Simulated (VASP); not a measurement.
# Hf2CuSb3 (P-4m2) in VASP: single point with r2SCAN

Aim: the single point of Hf2CuSb3 with r2SCAN.

Program: VASP 6.6.1. These are calculated values, not measurements. Logs are shortened: lines on timing, memory, paths and dates and some standing lists are left out, and cuts for length are marked.

## (1) The cell of the first run

It takes space group P-4m2 (No. 115, tetragonal). Conventional cell: a = 3.898 Å, b = 3.898 Å, c = 8.543 Å, α = 90.00°, β = 90.00°, γ = 90.00°. Sb (site symmetry -4m2) has 4 Cu at 2.76 Å and 4 Hf at 2.99 Å within 3.6 Å. Sb (site symmetry 2mm) has 5 Hf at 2.93 to 3.01 Å and 10 Sb at 3.41 to 3.90 Å and 2 Cu at 3.80 Å within 3.9 Å. Within 3.6 Å of Cu (site symmetry -4m2) lie 4 Sb at 2.76 Å and 4 Hf at 2.99 Å. Hf (site symmetry 2mm) has 7 Sb at 2.93 to 3.01 Å and 2 Cu at 2.99 Å and 4 Hf at 3.90 Å within 3.9 Å.

## (2) Single point, r2SCAN

POSCAR reads:

```
Hf2CuSb3
1.0
    3.8979920000      0.0000000000      0.0000000000
    0.0000000000      3.8979920000      0.0000000000
    0.0000000000      0.0000000000      8.5429590000
Sb Cu Hf
3 1 2
Direct
    0.5000000000      0.5000000000      0.0000000000
    0.0000000000      0.5000000000      0.3820000000
    0.5000000000      0.0000000000      0.6180000000
    0.0000000000      0.0000000000      0.0000000000
    0.0000000000      0.5000000000      0.7340000000
    0.5000000000      0.0000000000      0.2660000000
```

INCAR.step1 reads:

```
ALGO = Normal ; EDIFF = 1E-4
ENCUT = 520 ; GGA = PE
ISMEAR = 0 ; LASPH = True
LCHARG = False ; LREAL = False
LWAVE = True ; NBANDS = 32
NELM = 100 ; PREC = Accurate
SIGMA = 0.0165
```

INCAR.step2 reads:

```
ALGO = Normal ; EDIFF = 1E-6
ENCUT = 520 ; ISIF = 2
ISMEAR = 0 ; ISTART = 1
LASPH = True ; LCHARG = False
LMIXTAU = True ; LREAL = False
LWAVE = False ; METAGGA = R2SCAN
NBANDS = 32 ; NELM = 100
PREC = Accurate ; SIGMA = 0.0165
```

KPOINTS reads:

```
k-points
0
Gamma
  7 7 3
```

Potentials or basis: VASP PAW PBE potentials, release 64 (Sb, Cu, Hf_pv).

Run with:

```bash
cat potpaw_PBE.64/Sb/POTCAR potpaw_PBE.64/Cu/POTCAR potpaw_PBE.64/Hf_pv/POTCAR > POTCAR
cp INCAR.step1 INCAR
mpirun -np 1 vasp_std > vasp.out
cp INCAR.step2 INCAR
mpirun -np 1 vasp_std > vasp.out
```

OUTCAR:

```text
EDIFF = 1E-6
   ENCUT = 520
   ISIF = 2
   ISMEAR = 0
   ISTART = 1
   LASPH = True
   LREAL = False
   METAGGA = R2SCAN
   NELM = 100
   PREC = Accurate

 ion  position               nearest neighbor table
   1  0.500  0.500  0.000-   4 2.76   4 2.76   4 2.76   4 2.76   6 2.99   6 2.99   5 2.99   5 2.99

   2  0.000  0.500  0.382-   6 2.93   6 2.93   6 2.93   6 2.93   5 3.01   3 3.41   3 3.41   3 3.41
                             3 3.41
   3  0.500  0.000  0.618-   5 2.93   5 2.93   5 2.93   5 2.93   6 3.01   2 3.41   2 3.41   2 3.41
                             2 3.41
   4  0.000  0.000  0.000-   1 2.76   1 2.76   1 2.76   1 2.76   5 2.99   6 2.99   6 2.99   5 2.99

   5  0.000  0.500  0.734-   3 2.93   3 2.93   3 2.93   3 2.93   4 2.99   1 2.99   4 2.99   1 2.99
                             2 3.01
   6  0.500  0.000  0.266-   2 2.93   2 2.93   2 2.93   2 2.93   1 2.99   4 2.99   4 2.99   1 2.99
                             3 3.01

  LATTYP: Found a simple tetragonal cell.
 ALAT       =     3.8979920000
 C/A-ratio  =     2.1916307165

  Lattice vectors:

 A1 = (   3.8979920000,   0.0000000000,   0.0000000000)
 A2 = (   0.0000000000,   3.8979920000,   0.0000000000)
 A3 = (   0.0000000000,   0.0000000000,   8.5429590000)

Analysis of symmetry for initial positions (statically):
=====================================================================
 Subroutine PRICEL returns:
 Original cell was already a primitive cell.

 Routine SETGRP: Setting up the symmetry group for a
 simple tetragonal supercell.

 Subroutine GETGRP returns: Found  8 space group operations
 (whereof  8 operations were pure point group operations)
 out of a pool of 16 trial point group operations.

The static configuration has the point symmetry D_2d.

Analysis of symmetry for dynamics (positions and initial velocities):
=====================================================================
 Subroutine PRICEL returns:
 Original cell was already a primitive cell.

 Routine SETGRP: Setting up the symmetry group for a
 simple tetragonal supercell.

 Subroutine GETGRP returns: Found  8 space group operations
 (whereof  8 operations were pure point group operations)
 out of a pool of 16 trial point group operations.

The dynamic configuration has the point symmetry D_2d.

 Subroutine INISYM returns: Found  8 space group operations
 (whereof  8 operations are pure point group operations),
 and found     1 'primitive' translations

----------------------------------------------------------------------------------------

                                     Primitive cell

  volume of cell :     129.8046

  direct lattice vectors                    reciprocal lattice vectors
     3.897992000  0.000000000  0.000000000     0.256542343  0.000000000  0.000000000
     0.000000000  3.897992000  0.000000000     0.000000000  0.256542343  0.000000000
     0.000000000  0.000000000  8.542959000     0.000000000  0.000000000  0.117055461

  length of vectors
     3.897992000  3.897992000  8.542959000     0.256542343  0.256542343  0.117055461

  position of ions in fractional coordinates (direct lattice)
     0.500000000  0.500000000  0.000000000
     0.000000000  0.500000000  0.382000000
     0.500000000  0.000000000  0.618000000
     0.000000000  0.000000000  0.000000000
     0.000000000  0.500000000  0.734000000
     0.500000000  0.000000000  0.266000000

  ion indices of the primitive-cell ions
   primitive index   ion index
                 1           1
                 2           2
                 3           3
                 4           4
                 5           5
                 6           6

----------------------------------------------------------------------------------------

 KPOINTS: k-points

Automatic generation of k-mesh.
 Grid dimensions read from file:
 generate k-points for:    7    7    3

 Generating k-lattice:

  Cartesian coordinates                     Fractional coordinates (reciprocal lattice)
     0.036648906  0.000000000  0.000000000     0.142857143  0.000000000  0.000000000
     0.000000000  0.036648906  0.000000000     0.000000000  0.142857143  0.000000000
     0.000000000  0.000000000  0.039018487     0.000000000  0.000000000  0.333333333

  Length of vectors
     0.036648906  0.036648906  0.039018487

  Shift w.r.t. Gamma in fractional coordinates (k-lattice)
     0.000000000  0.000000000  0.000000000

 Subroutine IBZKPT returns following result:
 ===========================================

 Found     20 irreducible k-points:

 Following reciprocal coordinates:
            Coordinates               Weight
  0.000000  0.000000  0.000000      1.000000
  0.142857  0.000000  0.000000      4.000000
  0.285714  0.000000  0.000000      4.000000
  0.428571  0.000000  0.000000      4.000000
  0.142857  0.142857  0.000000      4.000000
  0.285714  0.142857  0.000000      8.000000
[... 12 lines left out ...]
  0.428571  0.285714  0.333333     16.000000
  0.428571  0.428571  0.333333      8.000000
   k-points           NKPTS =     20   k-points in BZ     NKDIM =     20   number of bands    NBANDS=     32
   number of dos      NEDOS =    301   number of ions     NIONS =      6
   total plane-waves  NPLWV =  57600
   dimension x,y,z NGX =    30 NGY =   30 NGZ =   64
   dimension x,y,z NGXF=    60 NGYF=   60 NGZF=  128
   ions per type =               3   1   2
   NGX,Y,Z   is equivalent  to a cutoff of  12.79, 12.79, 12.45 a.u.
   NGXF,Y,Z  is equivalent  to a cutoff of  25.59, 25.59, 24.91 a.u.
 SYSTEM =  unknown system
   PREC   = accura    normal or accurate (medium, high low for compatibility)
   ISTART =      1    job   : 0-new  1-cont  2-samecut
   ICHARG =      0    charge: 1-file 2-atom 10-const
   ISPIN  =      1    spin polarized calculation?
   LNONCOLLINEAR =      F non collinear calculations
   LSORBIT =      F    spin-orbit coupling
   LASPH  =      T    aspherical Exc in radial PAW
   ENCUT  =  520.0 eV  38.22 Ry    6.18 a.u.   7.25  7.25 15.88*2*pi/ulx,y,z
   NELM   =    100;   NELMIN=  2; NELMDL=  0     # of ELM steps
   EDIFF  = 0.1E-05   stopping-criterion for ELM
   LREAL  =      F    real-space projection
   EDIFFG = 0.1E-04   stopping-criterion for IOM
   NSW    =      0    number of steps for IOM
   IBRION =     -1    ionic relax: 0-MD 1-quasi-New 2-CG
   NFREE  =      0    steps in history (QN), initial steepest desc. (CG)
   ISIF   =      2    stress and relaxation
   ISYM   =      2    0-nonsym 1-usesym 2-fastsym
   POTIM  = 0.5000    time-step for ionic-motion
   TEBEG  =    0.0;   TEEND  =   0.0 temperature during run
   PSTRESS=    0.0 pullay stress
   NELECT =      46.0000    total number of electrons
   NUPDOWN=      -1.0000    fix difference up-down
   EMIN   =  10.00;   EMAX   =-10.00  energy-range for DOS
   EFERMI =   0.00;   METHOD = LEGACY
   ISMEAR =     0;   SIGMA  =   0.02  broadening in eV -4-tet -1-fermi 0-gaus
   EFERMI_NEDOS =   21; number of points for ismear=-14 and -15
   IALGO  =     38    algorithm
   IMIX   =      4    mixing-type and parameters
     AMIX     =   0.40;   BMIX     =  1.00
     AMIX_MAG =   1.60;   BMIX_MAG =  1.00
  volume/ion in A,a.u.               =      21.63       145.99
  Fermi-wavevector in a.u.,A,eV,Ry     =   1.158504  2.189254 18.260794  1.342130
  Thomas-Fermi vector in A             =   2.295105
   LORBIT       =      0    0 simple, 1 ext, 2 COOP (PROOUT), +10 PAW based schemes
   METAGGA = R2SCAN    functional components
   LHFCALC =     F    Hartree Fock is set to
   AEXX    =    0.0000 exact exchange contribution
   IVDW    =     0    specifies the selected vdW correction
   LEPSILON=     F    determine dielectric tensor
   LRPA    =     F    only Hartree local field effects (RPA)
 non-spin polarized calculation
 Gauss-broadening in eV      SIGMA  =   0.02
  energy-cutoff  :      520.00
  volume of cell :      129.80
 maximum number of plane-waves:      3512
 NGX is ok and might be reduce to    30
   NGX = 15   NGY = 15   NGZ = 31

 number of electron      46.0000013 magnetization

 Free energy of the ion-electron system (eV)
  ---------------------------------------------------
  ext. energy  EPLUGINS =         0.00000000
  ---------------------------------------------------
  free energy    TOTEN  =      -180.58266698 eV

  energy without entropy =     -180.58186991  energy(sigma->0) =     -180.58226845

 E-fermi :   7.4604     XC(G=0): -11.6823

 val. band max:        7.4597632848   @ k =   0.2857   0.0000   0.3333
 cond. band min:       7.5448811247   @ k =   0.4286   0.4286   0.3333
 fundamental gap:      0.0851178399
 Fermi energy:         7.4603863263

 k-point     1 :       0.0000    0.0000    0.0000
  band No.  band energies     occupation
      1     -24.7286      2.00000
      2     -24.7136      2.00000
      3     -24.6992      2.00000
      4     -24.6992      2.00000
      5     -24.6275      2.00000
      6     -24.6275      2.00000
[... 24 lines left out ...]
     31      10.3547      0.00000
     32      12.8940      0.00000

 k-point     2 :       0.1429    0.0000    0.0000
  band No.  band energies     occupation
      1     -24.7268      2.00000
      2     -24.7131      2.00000
      3     -24.7105      2.00000
      4     -24.6977      2.00000
      5     -24.6394      2.00000
      6     -24.6259      2.00000
[... 24 lines left out ...]
     31      11.4343      0.00000
     32      12.4265      0.00000

 k-point     3 :       0.2857    0.0000    0.0000
  band No.  band energies     occupation
      1     -24.7364      2.00000
      2     -24.7214      2.00000
      3     -24.7123      2.00000
      4     -24.6942      2.00000
      5     -24.6660      2.00000
      6     -24.6225      2.00000
[... 24 lines left out ...]
     31      12.3361      0.00000
     32      12.6698      0.00000

 k-point     4 :       0.4286    0.0000    0.0000
  band No.  band energies     occupation
      1     -24.7565      2.00000
      2     -24.7168      2.00000
      3     -24.7128      2.00000
      4     -24.6915      2.00000
      5     -24.6872      2.00000
      6     -24.6197      2.00000
[... 24 lines left out ...]
     31      11.5423      0.00000
     32      12.1885      0.00000

 k-point     5 :       0.1429    0.1429    0.0000
  band No.  band energies     occupation
      1     -24.7250      2.00000
      2     -24.7125      2.00000
      3     -24.7090      2.00000
      4     -24.7087      2.00000
      5     -24.6381      2.00000
      6     -24.6374      2.00000
[... 444 lines left out ...]
     31      11.9414      0.00000
     32      12.2362      0.00000

 k-point    18 :       0.2857    0.2857    0.3333
  band No.  band energies     occupation
      1     -24.7316      2.00000
      2     -24.7295      2.00000
      3     -24.7139      2.00000
      4     -24.7107      2.00000
      5     -24.6607      2.00000
      6     -24.6594      2.00000
[... 24 lines left out ...]
     31      11.7240      0.00000
     32      12.2228      0.00000

 k-point    19 :       0.4286    0.2857    0.3333
  band No.  band energies     occupation
      1     -24.7501      2.00000
      2     -24.7271      2.00000
      3     -24.7109      2.00000
      4     -24.7092      2.00000
      5     -24.6808      2.00000
      6     -24.6568      2.00000
[... 24 lines left out ...]
     31      11.7848      0.00000
     32      12.3632      0.00000

 k-point    20 :       0.4286    0.4286    0.3333
  band No.  band energies     occupation
      1     -24.7475      2.00000
      2     -24.7454      2.00000
      3     -24.7077      2.00000
      4     -24.7073      2.00000
      5     -24.6783      2.00000
      6     -24.6763      2.00000
[... 24 lines left out ...]
     31      11.2543      0.00000
     32      11.5819      0.00000

------------------------ aborting loop because EDIFF is reached ----------------------------------------

  FORCE on cell =-STRESS in cart. coord.  units (eV):
  Direction    XX          YY          ZZ          XY          YZ          ZX
  --------------------------------------------------------------------------------------
  -------------------------------------------------------------------------------------
  Total        0.0772565      0.0772565      0.0817274      0.0000000      0.0000000      0.0000000
  in kB        0.9535759      0.9535759      1.0087608      0.0000000      0.0000000      0.0000000
  external PRESSURE =       0.9719709 kB  Pullay stress =       0.0000000 kB

 VOLUME and BASIS-vectors are now :
 -----------------------------------------------------------------------------
  energy-cutoff  :      520.00
  volume of cell :      129.80
      direct lattice vectors                 reciprocal lattice vectors
     3.897992000  0.000000000  0.000000000     0.256542343  0.000000000  0.000000000
     0.000000000  3.897992000  0.000000000     0.000000000  0.256542343  0.000000000
     0.000000000  0.000000000  8.542959000     0.000000000  0.000000000  0.117055461

 POSITION                                       TOTAL-FORCE (eV/Angst)
 -----------------------------------------------------------------------------------
      1.94900      1.94900      0.00000         0.000000     -0.000000     -0.000000
      0.00000      1.94900      3.26341         0.000000      0.000000     -0.288586
      1.94900      0.00000      5.27955         0.000000      0.000000      0.288586
      0.00000      0.00000      0.00000         0.000000      0.000000     -0.000000
      0.00000      1.94900      6.27053         0.000000      0.000000      0.479173
      1.94900      0.00000      2.27243        -0.000000      0.000000     -0.479173
 -----------------------------------------------------------------------------------
    total drift:                                0.000000      0.000000      0.000000

  FREE ENERGIE OF THE ION-ELECTRON SYSTEM (eV)
  ---------------------------------------------------
  free  energy   TOTEN  =      -180.5826669833 eV

  energy  without entropy=     -180.5818699119  energy(sigma->0) =     -180.58226845
```

Run time: 8.1 min. Hardware: 1 thread of Oxide Virtual Turin-like, shared host; peak memory 0.26 GiB.

Results:

- Free energy: -180.5827 eV
- Pressure: 0.1 GPa
- Largest force: 0.479 eV/Å
- Band gap on the k mesh: zero (bands 23 and 24 overlap by 2.47 eV)

Forces on the atoms (eV/Å):
```
Sb   0.000  0.000  0.000
Sb   0.000  0.000 -0.289
Sb   0.000  0.000  0.289
Cu   0.000  0.000  0.000
Hf   0.000  0.000  0.479
Hf   0.000  0.000 -0.479
```

Levels at points of the mesh, in eV from the Fermi level:
| k point | band 19 | band 20 | band 21 | band 22 | band 23 | band 24 | band 25 | band 26 | band 27 | band 28 |
| --- | --- | --- | --- | --- | --- | --- | --- | --- | --- | --- |
| (0.00, 0.00, 0.00) | -1.25 | -1.13 | -1.13 | -0.94 | 0.97 | 0.97 | 1.06 | 2.08 | 2.08 | 2.14 |

Caveat: the PAW data sets were made with another functional, which shifts forces and pressure a little; spin-orbit coupling is left out, which moves the levels of the heavy elements.

The gap in the log of VASP goes by the Fermi energy; the results here count the filled bands.